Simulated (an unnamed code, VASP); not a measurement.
# Cross-check of AlRu between VASP and the unnamed code

Aim: how closely do two programs agree when they are given the same cell, functional and k mesh? The cell is taken from a series of runs on this material, whose earlier steps may have relaxed, scaled, displaced or heated it; both programs get it as it stands.

Main program and level: unnamed code; plane waves, with VASP 6.6.1 beside it; LDA.

## (1) The structure

Symmetry: P4/mmm, No. 123, tetragonal system. Conventional cell: a = 2.865 Å, b = 2.865 Å, c = 3.048 Å, α = 90.00°, β = 90.00°, γ = 90.00°. Nearest to Al lie 8 Ru at 2.53 Å. Nearest to Ru lie 8 Al at 2.53 Å. Farther neighbours are not listed.

As a file:

```cif
data_structure
_symmetry_space_group_name_H-M 'P4/mmm'
_symmetry_Int_Tables_number 123
_cell_length_a 2.8650
_cell_length_b 2.8650
_cell_length_c 3.0476
_cell_angle_alpha 90.000
_cell_angle_beta 90.000
_cell_angle_gamma 90.000
_cell_volume 25.02
loop_
_atom_site_label
_atom_site_type_symbol
_atom_site_symmetry_multiplicity
_atom_site_Wyckoff_symbol
_atom_site_fract_x
_atom_site_fract_y
_atom_site_fract_z
_atom_site_occupancy
Al1 Al 1 a 0.00000 0.00000 0.00000 1
Ru1 Ru 1 d 0.50000 0.50000 0.50000 1
```

## (2) the unnamed code: zone-centre phonons, LDA

The unnamed code runs on its PAW soft_1 files.

Second derivatives magnify differences that forces hide, and they need a tight electronic threshold.

The input, input.yaml:

```yaml
crystal:
  lattice:
    - [2.8650292111, 0.0, 0.0]
    - [0.0, 2.8650292111, 0.0]
    - [0.0, 0.0, 3.0476375654]
  atoms:
    - { symbol: Al, position: [0.0, 0.0, 0.0] }
    - { symbol: Ru, position: [0.5, 0.5, 0.5] }
kpoints:
  mp_grid: { grid: [16, 16, 16] }
hamiltonian:
  xc: lda
  pseudopotentials: { kind: paw, paw: { folder: soft_1 }, xc_functional: pbe }
scf:
  occupations: { method: methfessel_paxton, width: 0.2 }
output:
  eigenvalues: true
phonons:
  method: dfpt
```

Started as:

```
$ dft run input.yaml --threads 4 --pin off --max-ram 10240MiB --backend cpu --events-out ev --progress --plain --runs-dir out
```

Numbers of over 12 decimals in the logs are rounded to 6 here.

What it wrote:

```text
zone centre: on kpoints.mp_grid the ground state, and the responses unless they are solved on pairs of k-points, stand on 729 of the mesh's 4096 k-points, reduced under 8 symmetry operations, with k and −k counted as one. Each operation leaves every solved displacement unchanged or reverses it
Engine: dft, aarch64-unknown-linux-gnu
Pseudopotentials: kind: paw
Pseudopotential: Al, paw, valence charge 3, recommended cutoff 420 eV (normal), soft_1/Al.paw
Pseudopotential: Ru, paw, valence charge 16, recommended cutoff 420 eV (normal), soft_1/Ru.paw
Functional definition: SPW92
  exchange = slater_x
  correlation = pw_c
Crystal: 2 atoms, lattice volume = 25.016 Å³
Basis set: ecut = 420 eV, 471 PW (Γ), exchange–correlation on 40×40×48 points (8 copies of the dense FFT grid, shifted against one another)
Bands: 14, of which v1, the nominal top of the filled ones, is band 10 counted from 1 (9 counted from 0)
Symmetry: 16 space group operations
k-points: 729 of 4096 (irreducible under 8 space group operations)
Non-local potential: Al, projectors of the file, l = 0: 2, l = 1: 2, l = 2: 1
Non-local potential: Ru, projectors of the file, l = 0: 3, l = 1: 2, l = 2: 2, l = 3: 1
PAW form: soft (Blöchl's): semilocal exchange-correlation on the pseudo side does not see the compensation charge
PAW frozen core: Al, regenerated for the run's functional, and the local potential with it (the file was generated under x = pbe(κ = 0.804, μ = 0.219515), c = pbe(β = 0.066725))
PAW frozen core: Ru, regenerated for the run's functional, and the local potential with it (the file was generated under x = pbe(κ = 0.804, μ = 0.219515), c = pbe(β = 0.066725))
PAW one-centre angular grid: Al, 110 points (default); XC on 64 Gauss nodes
PAW one-centre angular grid: Ru, 590 points (default); XC on 64 Gauss nodes
Initial density: superposition of atomic densities (chi_scale 0.1, normalization cell, long waves kept (reshape's long-wave potential 0.00 eV rms))
Initial wavefunctions: pseudopotential atomic-orbital guess
Functional: x = slater, c = lda
SCF iter   1: F=—  HF=-6273.497787 eV  |F-HF|=—  |Δ(HF+E_count)|=         —  Δρ=1.18e-1  dr2=4.06e0  ethr=3.10e-3  ⟨swp⟩=4.8  Hψ=50601  notcnv=0
preconditioner: auto → none  [metal: Δε(μ)=0.011 eV  Ē_g=9.283 eV  σ=0.200 eV  W_gap=0.04  n_scr=6 (ndim 8)  ℏωp=24.6 eV  f_vac=0.000  D(μ)=1.34/eV (n_scr^D=18)  sad-step TF]
SCF iter   2: F=—  HF=-6272.804429 eV  |F-HF|=—  |Δ(HF+E_count)|=   6.93e-1  S|Δr|=    0.00e0  Δρ=6.98e-2  dr2=1.47e0  ethr=3.10e-3  ⟨swp⟩=2.9  Hψ=23248  notcnv=0  defer=61
SCF iter   3: F=—  HF=-6272.443826 eV  |F-HF|=—  |Δ(HF+E_count)|=   3.61e-1  S|Δr|=    0.00e0  Δρ=4.20e-3  dr2=4.67e-3  ethr=3.10e-3  ⟨swp⟩=2.1  Hψ=16755  notcnv=0  defer=61
SCF iter   4: F=—  HF=-6272.443308 eV  |F-HF|=—  |Δ(HF+E_count)|=   5.18e-4  S|Δr|=    0.00e0  Δρ=7.68e-4  dr2=8.87e-5  ethr=2.46e-5  ⟨swp⟩=1.2  Hψ=16330  notcnv=0  defer=61
SCF iter   5: F=—  HF=-6272.443298 eV  |F-HF|=—  |Δ(HF+E_count)|=   1.01e-5  S|Δr|=    0.00e0  Δρ=3.18e-4  dr2=1.99e-5  ethr=4.67e-7  ⟨swp⟩=2.8  Hψ=17824  notcnv=0  defer=61
SCF iter   6: F=—  HF=-6272.443291 eV  |F-HF|=—  |Δ(HF+E_count)|=   7.23e-6  S|Δr|=    0.00e0  Δρ=3.52e-5  dr2=6.22e-8  ethr=1.05e-7  ⟨swp⟩=2.7  Hψ=17005  notcnv=0  defer=61
SCF iter   7: F=—  HF=-6272.443292 eV  |F-HF|=—  |Δ(HF+E_count)|=   8.33e-7  S|Δr|=    0.00e0  Δρ=4.71e-6  dr2=2.49e-9  ethr=3.28e-10  ⟨swp⟩=2.7  Hψ=17251  notcnv=0  defer=61
SCF iter   8: F=—  HF=-6272.443292 eV  |F-HF|=—  |Δ(HF+E_count)|=   1.13e-9  S|Δr|=    0.00e0  Δρ=4.02e-7  dr2=4.42e-11  ethr=1.31e-11  ⟨swp⟩=2.0  Hψ=16288  notcnv=0  defer=61
SCF iter   9: F=-6272.443292 eV  HF=-6272.443292 eV  |F-HF|=1.82e-12  |Δ(HF+E_count)|=  8.19e-12  S|Δr|=    0.00e0  Δρ=3.60e-8  dr2=9.54e-14  ethr=1.00e-12  ⟨swp⟩=5.5  Hψ=39476  notcnv=0
the search or the solves at the SCF's close seem to have found levels that the self-consistency loop had missed (the run counts 1). By its estimate they hold under 1e-12 electrons; where the run keeps them, the occupations were computed again with them
SCF 1 converged in 9 iterations: F = -6272.443292 eV  dr2 = 9.54e-14
  greatest PAW one-centre occupation: 1.000 electrons in one spin orbital (limit 2), on the Ru atom at site 1 (counted from 0), in its partial waves of l = 0
DFPT response loops at Γ: preconditioner auto → Kerker (q_TF=auto, 2.606 Å⁻¹) (partly filled bands, converged f_vac=0.000); β = 1.00, the filter's whole step (`scf.mixing.beta` (0.50) is not read by the response loops under this deck's `scf.mixing.preconditioner`; to damp them name `kerker` or `kerker_dos`, under which they read `scf.mixing.beta`, and type it under 1.00, their step now; both keys bind the ground state too); Broyden in place of MSR1
SCF converged after 9 iterations
Stability not checked: this state was not tested for a lower state beside it, because cold or Methfessel-Paxton smearing, or corrected tetrahedra, fill the levels in a way that the test cannot read (fill_not_monotonic; see scf.lower_state_search)
Free energy (F): -6272.443292 eV
Harris-Foulkes:  -6272.443292 eV  (|F-HF|=1.82e-12)
Internal energy: -6272.442225 eV  (E = F + TS)
E sigma→0 (E₀):  -6272.443025 eV
Entropy (-TS):   -0.001067 eV (-0.533 meV/atom)
Fermi energy:    17.111991 eV
--- Per-component energies (eV) ---
  E_band       = -103.188680
  E_kinetic    = 492.125050
  E_local      = -1755.655134  (includes V_loc(G=0)·N_el)
  E_nonlocal   = 432.254711
  E_hartree    = 636.273745
  E_xc         = -209.812018
  E_vxc        = -248.331794  (∫ρ·V_xc dr)
  E_paw        = -3829.342909  (= ΣΔE_a)
  E_vpaw       = -296.129611  (= ΣTr[D̂ρ^β])
  E_aug_tail   = 0.000608  (compensation charges beyond the density's cutoff)
  E_ewald      = -2038.913678
  E_core_change = 0.627401  (= ΣΔE_core)
  E_smearing   = -0.001067  (= −TS)
  E_closure    = 0.000000  (closes the sum)
  Σ components = -6272.443292   (vs F -6272.443292, Δ=0.00e0)
--- Band table (eV; the first three rows and the last of 729) ---
  k-point 0: bands = [... 6 lower, 13.1132, 17.1763, 17.1763, 17.5812, 22.1867, 24.0969, 24.0969, 28.2778]
  k-point 1: bands = [... 6 lower, 13.1366, 17.0976, 17.0976, 17.5887, 21.8999, 24.2387, 24.2387, 28.0787]
  k-point 2: bands = [... 6 lower, 13.2042, 16.8862, 16.8862, 17.6103, 21.2118, 24.6388, 24.6388, 27.5592]
  k-point 728: bands = [... 6 lower, 12.1214, 18.6132, 19.1421, 20.0043, 21.0873, 21.5183, 21.5183, 25.9585]
--- Phonons (Γ-DFPT): 4 representative perturbations + reference, on 729 of 4096 k-points (Σ response iterations 12) ---
  k mesh reduced under 8 symmetry operations, with k and −k counted as one. Each operation leaves every solved displacement unchanged or reverses it
  ASR residual: 1.668e-5 → 0.000e0 eV/Å²; symmetrization residual: 2.451e-6 eV/Å²
  ASR residual per site (eV/Å²): 1.67e-5 1.21e-5
  Γ frequencies (cm⁻¹): 0.00 0.00 0.00 336.59 336.59 353.63
  non-analytic LO–TO correction: not included (Born effective charges unavailable; polar crystals: no LO–TO splitting at Γ)
```

Wall time 19 s (4 threads of Arm Neoverse V2, shared host); peak memory 0.92 GiB.

The column dr2 measures how far the density is from self-consistency, as an energy; F and HF (Harris–Foulkes) agree once it is small.

[end of part 1 of 2]

[Lines on the potential files, build, host, timing and source positions are cut from VASP's logs without a mark.]

[Logs are printed without paths, hosts, clocks, repeated set-up lines and the standing remarks that a program may print on its own settings, such as how far it seeks lower states.]

[Hosts, paths, dates, database ids (printed as entryN), source tags and the programs' standing remarks are cut or masked in the printed files.]

[VASP runs that did not converge can be left out without a line of their own.]
